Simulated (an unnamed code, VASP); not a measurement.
# InP: VASP beside the unnamed code, part 2 of 2

Wanted: the spread between two codes on one cell, functional and k mesh. Of the first pair: The structure shown is the start of the unnamed-code relaxation below; VASP solves that cell, so the two are compared at the walk's first step.

VASP 6.6.1 and the unnamed code.

So far. Step 4 (Comparison): The forces differ by 1.1 meV/Å r.m.s., which is 1.9 % of the r.m.s. force of 0.055 eV/Å (both taken over all components). Step 5 (unnamed code: relaxation, PBE): This is the run of step 2 again, met here at its other cell.

## Step 6: VASP: single point, PBE, cell relaxed in part, pair 2 (continued)

Level of this step: PBE; plane waves and PAW (P, In_d) (VASP).

Numbers of over 12 decimals in the logs are rounded to 6 here.

OUTCAR, selected parts (step 6):

```text
  Total        0.5669465      0.5669465      0.5669465     -0.2954902     -0.2954902     -0.2954902
  in kB       17.6676706     17.6676706     17.6676706     -9.2083171     -9.2083171     -9.2083171
  external PRESSURE =      17.6676706 kB  Pullay stress =       0.0000000 kB

 POSITION                                       TOTAL-FORCE (eV/Angst)
 -----------------------------------------------------------------------------------
      4.53207      4.53207      4.53207        -0.000346     -0.000346     -0.000346
      6.01830      6.01830      6.01830         0.000346      0.000346      0.000346
 -----------------------------------------------------------------------------------
    total drift:                                0.000128      0.000128      0.000128

  FREE ENERGIE OF THE ION-ELECTRON SYSTEM (eV)
  ---------------------------------------------------
  free  energy   TOTEN  =        -8.3910144911 eV

  energy  without entropy=       -8.3910144911  energy(sigma->0) =       -8.39101449

[... 1 part as in an earlier step ...]

[... 2 further parts left out ...]
[key lines of the parts left out:]
E-fermi :   5.2804
```

The run ends at a pressure of 1.77 GPa, with forces up to 6.0e-4 eV/Å.

## Step 7: Differences

What differs besides the data sets and the points named for the pairs above, as far as they apply: the cutoff is 420 eV in the unnamed code and 500 eV in VASP; the unnamed code's pressure holds a Pulay correction, VASP's none. Total energies have different zeros and are not compared.

The two programs side by side:

```
              quantity  unnamed  VASP  difference
        pressure (GPa)    1.83   1.77       +0.07
gap on the k mesh (eV)   0.504  0.501      +0.002
```

A gap on the mesh is an upper bound, since the band edges may lie between its points.

## Step 8: unnamed code: relaxation, PBE

This run makes the geometry at which the two programs are then compared. The cell compared in this pair holds 52.16 Å³, against 51.41 Å³ for the pair before.

The structure compared here is the end of the unnamed-code relaxation.

File input.yaml:

```yaml
crystal:
  lattice:
    - [0.0198657317, 2.9699268964, 2.9699268964]
    - [2.9699268964, 0.0198657317, 2.9699268964]
    - [2.9699268964, 2.9699268964, 0.0198657317]
  atoms:
    - { symbol: P, position: [0.75, 0.75, 0.75] }
    - { symbol: In, position: [0.0, 0.0, 0.0] }
  conventional_axes: [[-1, 1, 0], [0, -1, 1], [1, 1, 1]]
kpoints:
  mp_grid: { grid: [20, 20, 20] }
hamiltonian:
  xc: pbe
  pseudopotentials: { kind: paw, paw: { folder: soft_1 } }
scf:
  occupations: { method: gaussian, width: 0.02 }
output:
  forces: true
  stress: true
  eigenvalues: true
relax:
  adjacent_minimum: "off"
  f_tol: 0.001
  max_steps: 60
  cell: { stress_tol: 0.01, fix: [a, b, gamma] }
```

Run with:

```bash
dft run input.yaml --threads 4 --pin off --max-ram 10240MiB --backend cpu --events-out ev --progress --plain --runs-dir out
```

Output:

```text
[...]
Crystal: 2 atoms, lattice volume = 51.867 Å³
Basis set: ecut = 420 eV, 971 PW (Γ), exchange–correlation on 60×60×60 points (8 copies of the dense FFT grid, shifted against one another)
Bands: 13, of which v1, the nominal top of the filled ones, is band 9 counted from 1 (8 counted from 0)
Symmetry: 6 space group operations
[...]
k-points: 781 of 8000 (time reversal used)
[...]
k-point 780: bands = [... 5 lower, -3.1378, 1.0030, 5.7231, 5.7231, 8.1300, 11.4603, 11.4603, 13.6109]
--- Relaxed structure (3 steps of the walk, 3 accepted, 1 SCFs on fresh bases) ---
[...]
cell:  # Å, volume = 52.1632 Å³
    - [0.031225, 2.981286, 2.981286]
    - [2.981286, 0.031225, 2.981286]
    - [2.981286, 2.981286, 0.031225]
  atoms:
    - { symbol: P, position: [0.750845, 0.750845, 0.750845] }
    - { symbol: In, position: [-0.000845052, -0.000845052, -0.000845052] }
[key lines of the parts left out:]
SCF converged after 6 iterations
Free energy (F): -6354.072594 eV
Fermi energy:    6.856940 eV
P = ⅓ Tr σ = 0.8909 GPa (8.909 kbar)
```

Wall time 47 s (4 threads of Arm Neoverse V2, shared host); peak memory 0.92 GiB.

## Step 9: VASP: single point, PBE, cell relaxed in part, pair 3

The same cell, functional, mesh and smearing now go to VASP, with its own data sets.

File INCAR:

```
SYSTEM = InP
PREC = Accurate
ENCUT = 500
EDIFF = 1E-06
NELM = 120
ISMEAR = 0
SIGMA = 0.02
LREAL = .FALSE.
ALGO = Normal
GGA = PE
NBANDS = 15
LORBIT = 11
LWAVE = .FALSE.
LCHARG = .FALSE.
ISIF = 2
LASPH = .TRUE.
GGA_COMPAT = .FALSE.
EFERMI = MIDGAP
KPAR = 2
```

File POSCAR:

```
InP
1.0
    0.0312251721      2.9812863368      2.9812863368
    2.9812863368      0.0312251721      2.9812863368
    2.9812863368      2.9812863368      0.0312251721
P In
1 1
Direct
    0.7508450519      0.7508450519      0.7508450519
    0.9991549481      0.9991549481      0.9991549481
```

File KPOINTS:

```
Automatic mesh
0
Gamma
20 20 20
0 0 0
```

PAW data sets: P and In_d (PBE family, release 64).

Run with:

```bash
mpirun -np 2 vasp_std
```

Output:

```text
[... set-up lines as in an earlier step ...]
 entering main loop
       N       E                     dE             d eps       ncg     rms          rms(c)
DAV:   1     0.111188019845E+03    0.11119E+03   -0.82516E+03 23584   0.128E+03
DAV:   2    -0.114773837081E+01   -0.11234E+03   -0.10789E+03 25383   0.304E+02
DAV:   3    -0.860202088633E+01   -0.74543E+01   -0.74096E+01 30528   0.790E+01
DAV:   4    -0.880120903491E+01   -0.19919E+00   -0.19911E+00 29741   0.141E+01
[...]
DAV:  11    -0.840433555339E+01   -0.68832E-04   -0.70767E-05 27889   0.670E-02    0.186E-02
DAV:  12    -0.840433946005E+01   -0.39067E-05   -0.14401E-05 31760   0.574E-02    0.151E-02
DAV:  13    -0.840433978838E+01   -0.32833E-06   -0.97852E-07 21158   0.711E-03
   1 F= -.84043398E+01 E0= -.84043398E+01  d E =-.168159E-67
```

Parts of OUTCAR (step 9):

```text
  Total        0.2692901      0.2692901      0.2692901     -0.1457189     -0.1457189     -0.1457189
  in kB        8.2711666      8.2711666      8.2711666     -4.4757149     -4.4757149     -4.4757149
  external PRESSURE =       8.2711666 kB  Pullay stress =       0.0000000 kB

 POSITION                                       TOTAL-FORCE (eV/Angst)
 -----------------------------------------------------------------------------------
      4.50041      4.50041      4.50041         0.000041      0.000041      0.000041
      5.98873      5.98873      5.98873        -0.000041     -0.000041     -0.000041
 -----------------------------------------------------------------------------------
    total drift:                                0.000011      0.000011      0.000011

  FREE ENERGIE OF THE ION-ELECTRON SYSTEM (eV)
  ---------------------------------------------------
  free  energy   TOTEN  =        -8.4043397884 eV

  energy  without entropy=       -8.4043397884  energy(sigma->0) =       -8.40433979

[... 1 part as in an earlier step ...]

[... 2 further parts left out ...]
[key lines of the parts left out:]
E-fermi :   5.0775
```

The run ends at a pressure of 0.83 GPa.

## Step 10: Comparison

Compared:

```
              quantity  unnamed  VASP  difference
        pressure (GPa)    0.89   0.83       +0.06
gap on the k mesh (eV)   0.482  0.479      +0.002
```

A gap on the mesh is an upper bound, since the band edges may lie between its points.

## Step 11: Results

```
r.m.s. force difference (single point, PBE, start cell, pair 1)                   : 1.1 meV/Å
difference in gap on the k mesh (single point, PBE, cell relaxed in part, pair 2) : 0.0024 eV
difference in gap on the k mesh (single point, PBE, cell relaxed in part, pair 3) : 0.0020 eV
```

**Reading.** The r.m.s. force difference is 1.1 meV/Å (single point, PBE, start cell, pair 1), within the 12 meV/Å picked in this series as the mark of a large difference. 5 further pairs of this series are not shown here. Such differences can come from data sets, numerical settings and the points named under the comparisons, not from the functional's error against experiment.

[Lines on the potential files, build, host, timing and source positions are cut from VASP's logs without a mark.]

[Logs are printed without paths, hosts, clocks, repeated set-up lines and the standing remarks that a program may print on its own settings, such as how far it seeks lower states.]

[Hosts, paths, dates, database ids (printed as entryN), source tags and the programs' standing remarks are cut or masked in the printed files.]

[VASP runs that did not converge can be left out without a line of their own.]
